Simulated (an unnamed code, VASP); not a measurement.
# Cross-check of Cu3AsSe4 between VASP and the unnamed code

Wanted: the spread between two codes on one cell, functional and k mesh. The cell is taken from a series of runs on this material, whose earlier steps may have relaxed, scaled, displaced or heated it; both programs get it as it stands.

Main program and level: unnamed code; plane waves, with VASP 6.6.1 beside it; BLYP with D3(BJ) and PBE with D3(BJ).

**1. Starting point**

Symmetry: I-42m, No. 121, tetragonal system. The conventional cell has a = 5.559 Å, b = 5.559 Å, c = 11.050 Å, α = 90.00°, β = 90.00°, γ = 90.00°. Nearest to Cu lie 4 Se at 2.38 Å. Nearest to Cu lie 4 Se at 2.40 Å. As has 4 Se at 2.45 Å nearest. Nearest to Se lie 3 Cu at 2.38 to 2.40 Å and 1 As at 2.45 Å. Farther neighbours and most contacts between anions are not listed.

**2. The unnamed code: relaxation of cell and atoms, BLYP with D3(BJ)**

The unnamed code runs on its default PAW (the set named soft_2) files.

The relaxed volume is the usual yardstick between codes: in a stiff, nearly cubic crystal its relative difference is about their pressure difference at one cell divided by the bulk modulus.

input.yaml reads:

```yaml
crystal:
  lattice:
    - [-2.77973966, 2.77973966, 5.5250846]
    - [2.77973966, -2.77973966, 5.5250846]
    - [2.77973966, 2.77973966, -5.5250846]
  atoms:
    - { symbol: Cu, position: [0.25, 0.75, 0.5] }
    - { symbol: Cu, position: [0.75, 0.25, 0.5] }
    - { symbol: Cu, position: [0.5, 0.5, 0.0] }
    - { symbol: As, position: [0.0, 0.0, 0.0] }
    - { symbol: Se, position: [0.87508804, 0.38260277, 0.0] }
    - { symbol: Se, position: [0.12491196, 0.12491196, 0.50751473] }
    - { symbol: Se, position: [0.38260277, 0.87508804, 0.0] }
    - { symbol: Se, position: [0.61739723, 0.61739723, 0.49248527] }
kpoints:
  mp_grid: { grid: [8, 8, 8] }
hamiltonian:
  xc: blyp
  dispersion: d3bj
scf:
  occupations: { method: gaussian, width: 0.1 }
output:
  forces: true
  stress: true
  eigenvalues: true
relax:
  adjacent_minimum: "off"
  f_tol: 0.005
  max_steps: 60
  cell: { stress_tol: 0.03 }
```

The run is started by

```console
$ dft run input.yaml --threads 4 --pin off --max-ram 16384MiB --backend cpu --events-out ev --progress --plain --runs-dir out
```

Numbers of over 12 decimals in the logs are rounded to 6 here.

Output:

```text
Engine: dft, aarch64-unknown-linux-gnu
Pseudopotentials: kind: paw
Pseudopotential: Cu, paw, valence charge 19, recommended cutoff 420 eV (normal), Cu.paw
Pseudopotential: As, paw, valence charge 15, recommended cutoff 420 eV (normal), As.paw
Pseudopotential: Se, paw, valence charge 16, recommended cutoff 420 eV (normal), Se.paw
Functional definition: BLYP
  parameter beta = 0.0042
  parameter a = 0.04918
  parameter b = 0.132
  parameter c = 0.2533
  parameter d = 0.349
  exchange = b88_x(beta = beta)
  correlation = lyp_c(a = a, b = b, c = c, d = d)
Crystal: 8 atoms, lattice volume = 170.768 Å³
Basis set: ecut = 420 eV, 3387 PW (Γ), exchange–correlation on 96×96×96 points (8 copies of the dense FFT grid, shifted against one another)
Bands: 82, of which v1, the nominal top of the filled ones, is band 68 counted from 1 (67 counted from 0)
Symmetry: 8 space group operations
Space group: I-42m (ITA 121), of the structure as read, at distance tolerance 5.5e-5 Å
k-points: 59 of 512 (time reversal used)
Non-local potential: Cu, projectors of the file, l = 0: 3, l = 1: 2, l = 2: 3, l = 3: 1
Non-local potential: As, projectors of the file, l = 0: 2, l = 1: 2, l = 2: 3, l = 3: 1
Non-local potential: Se, projectors of the file, l = 0: 2, l = 1: 2, l = 2: 3, l = 3: 1
PAW form: soft (Blöchl's): semilocal exchange-correlation on the pseudo side does not see the compensation charge
PAW frozen core: Cu, regenerated for the run's functional, and the local potential with it (the file was generated under x = pbe(κ = 0.804, μ = 0.219515), c = pbe(β = 0.066725))
PAW frozen core: As, regenerated for the run's functional, and the local potential with it (the file was generated under x = pbe(κ = 0.804, μ = 0.219515), c = pbe(β = 0.066725))
PAW frozen core: Se, regenerated for the run's functional, and the local potential with it (the file was generated under x = pbe(κ = 0.804, μ = 0.219515), c = pbe(β = 0.066725))
PAW one-centre angular grid: Cu, 590 points (default); XC on 64 Gauss nodes
PAW one-centre angular grid: As, 590 points (default); XC on 64 Gauss nodes
PAW one-centre angular grid: Se, 590 points (default); XC on 64 Gauss nodes
Initial density: superposition of atomic densities (neutral atoms: chi_scale 0, normalization atom), corrected by the library's trained network
Initial wavefunctions: pseudopotential atomic-orbital guess
Functional: x = b88, c = lyp
SCF iter   1: F=—  HF=-46697.984364 eV  |F-HF|=—  |Δ(HF+E_count)|=         —  Δρ=7.53e-3  dr2=9.04e-2  ethr=1.77e-3  ⟨swp⟩=5.1  Hψ=16768  notcnv=0  defer=136
preconditioner: auto → LDOS  [metal: Δε(μ)=0.011 eV  Ē_g=9.489 eV  σ=0.100 eV  W_gap=0.06  n_scr=60 (ndim 8)  ℏωp=22.4 eV  f_vac=0.133  D(μ)=2.24/eV (n_scr^D=10)  β→1.0]
SCF iter   2: F=—  HF=-46697.973271 eV  |F-HF|=—  |Δ(HF+E_count)|=   1.11e-2  Δρ=7.52e-3  dr2=6.05e-2  ethr=6.65e-5  ⟨swp⟩=2.0  Hψ=7799  notcnv=0  defer=461
SCF iter   3: F=—  HF=-46697.959542 eV  |F-HF|=—  |Δ(HF+E_count)|=   1.37e-2  Δρ=3.63e-3  dr2=1.40e-2  ethr=4.45e-5  ⟨swp⟩=2.0  Hψ=8667  notcnv=0  defer=461
SCF iter   4: F=—  HF=-46697.956557 eV  |F-HF|=—  |Δ(HF+E_count)|=   2.98e-3  Δρ=9.09e-4  dr2=9.20e-4  ethr=1.03e-5  ⟨swp⟩=2.0  Hψ=5519  notcnv=0  defer=461
SCF iter   5: F=—  HF=-46697.956341 eV  |F-HF|=—  |Δ(HF+E_count)|=   2.16e-4  Δρ=9.97e-5  dr2=1.22e-5  ethr=6.76e-7  ⟨swp⟩=2.8  Hψ=8041  notcnv=0  defer=461
SCF iter   6: F=—  HF=-46697.956276 eV  |F-HF|=—  |Δ(HF+E_count)|=   6.51e-5  Δρ=5.78e-5  dr2=4.07e-6  ethr=8.99e-9  ⟨swp⟩=2.0  Hψ=8283  notcnv=0  defer=461
SCF iter   7: F=—  HF=-46697.956276 eV  |F-HF|=—  |Δ(HF+E_count)|=   4.50e-9  Δρ=2.35e-5  dr2=7.37e-7  ethr=3.00e-9  ⟨swp⟩=2.0  Hψ=5520  notcnv=0  defer=461
SCF iter   8: F=-46697.956276 eV  HF=-46697.956276 eV  |F-HF|=1.73e-8  |Δ(HF+E_count)|=   4.52e-8  Δρ=4.87e-6  dr2=3.16e-8  ethr=7.35e-11  ⟨swp⟩=8.6  Hψ=24028  notcnv=0
SCF 1 converged in 8 iterations: F = -46697.956276 eV  dr2 = 3.16e-8
  greatest PAW one-centre occupation: 1.000 electrons in one spin orbital (limit 2), on the Cu atom at site 2 (counted from 0), in its partial waves of l = 0
relax step   1: F+E_penalty+E_count = -46697.95627595 eV  Δ(F+E_penalty+E_count) = +0.000e0 eV  max|allowed force component| = 1.518e-1 eV/Å  Δτ_max = 0.0000 Å  P = -0.035 GPa  Ω = 170.768 Å³  (8 SCF iters, dr2 threshold 1.00e-7 eV, accepted)
[...]
relax step   4: F+E_penalty+E_count = -46697.97170812 eV  Δ(F+E_penalty+E_count) = -1.384e-5 eV  max|allowed force component| = 3.570e-3 eV/Å  Δτ_max = 0.0013 Å  P = -0.010 GPa  Ω = 170.640 Å³  energy of the carried Pulay correction = +2.798e-5 eV  (6 SCF iters, dr2 threshold 1.21e-8 eV, accepted)
[...]
relax step   5: F+E_penalty+E_count = -46697.97168130 eV  Δ(F+E_penalty+E_count) = +2.682e-5 eV  max|allowed force component| = 3.575e-3 eV/Å  Δτ_max = 0.0000 Å  P = -0.010 GPa  Ω = 170.640 Å³  stress off target by 1.10e-2 GPa  SCF on the basis re-selected at this cell (its energy is not comparable with the rows above)  (5 SCF iters)
basis re-selected at this cell: Δ(F+E_penalty+E_count) = +2.682e-5 eV, ΔP = -0.000 GPa vs the last step (what re-selecting the basis moved, of the pressure what is left beyond the Pulay correction that the steps carried, after the strain that the cell walked since its last selection, with what the two solves' SCF thresholds leave and, on support functions, any second-order correction that the steps lacked; it is no m [...]
SCF converged after 5 iterations
Free energy (F): -46697.971681 eV
Harris-Foulkes:  -46697.971681 eV  (|F-HF|=1.46e-11)
Internal energy: -46697.959819 eV  (E = F + TS)
E sigma→0 (E₀):  -46697.965750 eV
Entropy (-TS):   -0.011862 eV (-1.483 meV/atom)
Fermi energy:    9.675237 eV
--- Per-component energies (eV) ---
  E_band       = -3186.321764
  E_kinetic    = 1482.755885
  E_local      = -27794.844580  (includes V_loc(G=0)·N_el)
  E_nonlocal   = -1898.077928
  E_hartree    = 13044.470697
  E_xc         = -754.470891
  E_vxc        = -800.983704  (∫ρ·V_xc dr)
  E_paw        = -14577.999158  (= ΣΔE_a)
  E_vpaw       = -264.110844  (= ΣTr[D̂ρ^β])
  E_aug_tail   = -0.001658  (compensation charges beyond the density's cutoff)
  E_ewald      = -16194.330286
  E_disp       = -6.704349  (pairwise vdW)
  E_core_change = 1.242448  (= ΣΔE_core)
  E_smearing   = -0.011862  (= −TS)
  E_closure    = -0.000000  (closes the sum)
  Σ components = -46697.971681   (vs F -46697.971681, Δ=0.00e0)
--- Forces (eV/Å), atoms counted from 1 ---
  atom   1  Cu     0.00000000     0.00000000     0.00000000
  atom   2  Cu     0.00000000    -0.00000000     0.00000000
  atom   3  Cu    -0.00000000     0.00000000    -0.00000000
  atom   4  As    -0.00000000     0.00000000     0.00000000
  atom   5  Se     0.00039524    -0.00039524    -0.00357468
  atom   6  Se     0.00039524     0.00039524     0.00357468
  atom   7  Se    -0.00039524     0.00039524    -0.00357468
  atom   8  Se    -0.00039524    -0.00039524     0.00357468
  max |Σ_I F_I| component: 3.82e-17 eV/Å
--- Stress (GPa, compression-positive) ---
       -0.010959       0.000000       0.000000
        0.000000      -0.010959      -0.000000
       -0.000000      -0.000000      -0.007221
  P = ⅓ Tr σ = -0.0097 GPa (-0.097 kbar)
--- Band table (eV; the first three rows and the last of 59) ---
  k-point 0: bands = [... 64 lower, 8.0197, 9.1258, 9.9479, 9.9479, 9.9610, 10.8340, 11.9530, 11.9530, ... 10 higher]
  k-point 1: bands = [... 64 lower, 8.2720, 8.7319, 9.5983, 9.8974, 9.9579, 11.2507, 11.9474, 11.9688, ... 10 higher]
  k-point 2: bands = [... 64 lower, 8.1039, 8.7528, 8.8743, 9.7459, 9.8952, 11.7767, 11.9194, 12.0698, ... 10 higher]
  k-point 58: bands = [... 64 lower, 8.5104, 8.5104, 8.7310, 8.7310, 10.0416, 10.8946, 11.3102, 11.3102, ... 10 higher]
--- Relaxed structure (4 steps of the walk, 4 accepted, 1 SCFs on fresh bases) ---
  F+E_penalty+E_count = -46697.97168130 eV   max|allowed force component| = 3.575e-3 eV/Å   (the final SCF, on the basis selected at the relaxed cell)
  cell:  # Å, volume = 170.6398 Å³
    - [-2.780327, 2.780327, 5.518594]
    - [2.780327, -2.780327, 5.518594]
    - [2.780327, 2.780327, -5.518594]
  atoms:
    - { symbol: Cu, position: [0.250000, 0.750000, 0.500000] }
    - { symbol: Cu, position: [0.750000, 0.250000, 0.500000] }
    - { symbol: Cu, position: [0.5, 0.5, 0] }
    - { symbol: As, position: [0, 0, 0] }
    - { symbol: Se, position: [0.872377, 0.387554, 0.0] }
    - { symbol: Se, position: [0.127623, 0.127623, 0.515176] }
    - { symbol: Se, position: [0.387554, 0.872377, 0.0] }
    - { symbol: Se, position: [0.612446, 0.612446, 0.484824] }
```

Elapsed: 2.1 min, on 4 threads of Arm Neoverse V1, shared host; peak memory 1 GiB.

The column dr2 measures how far the density is from self-consistency, as an energy; F and HF (Harris–Foulkes) agree once it is small.

(Part 1 of 2 ends here.)

[Lines on the potential files, build, host, timing and source positions are cut from VASP's logs without a mark.]

[Logs are printed without paths, hosts, clocks, repeated set-up lines and the standing remarks that a program may print on its own settings, such as how far it seeks lower states.]

[Hosts, paths, dates, database ids (printed as entryN), source tags and the programs' standing remarks are cut or masked in the printed files.]

[VASP runs that did not converge can be left out without a line of their own.]
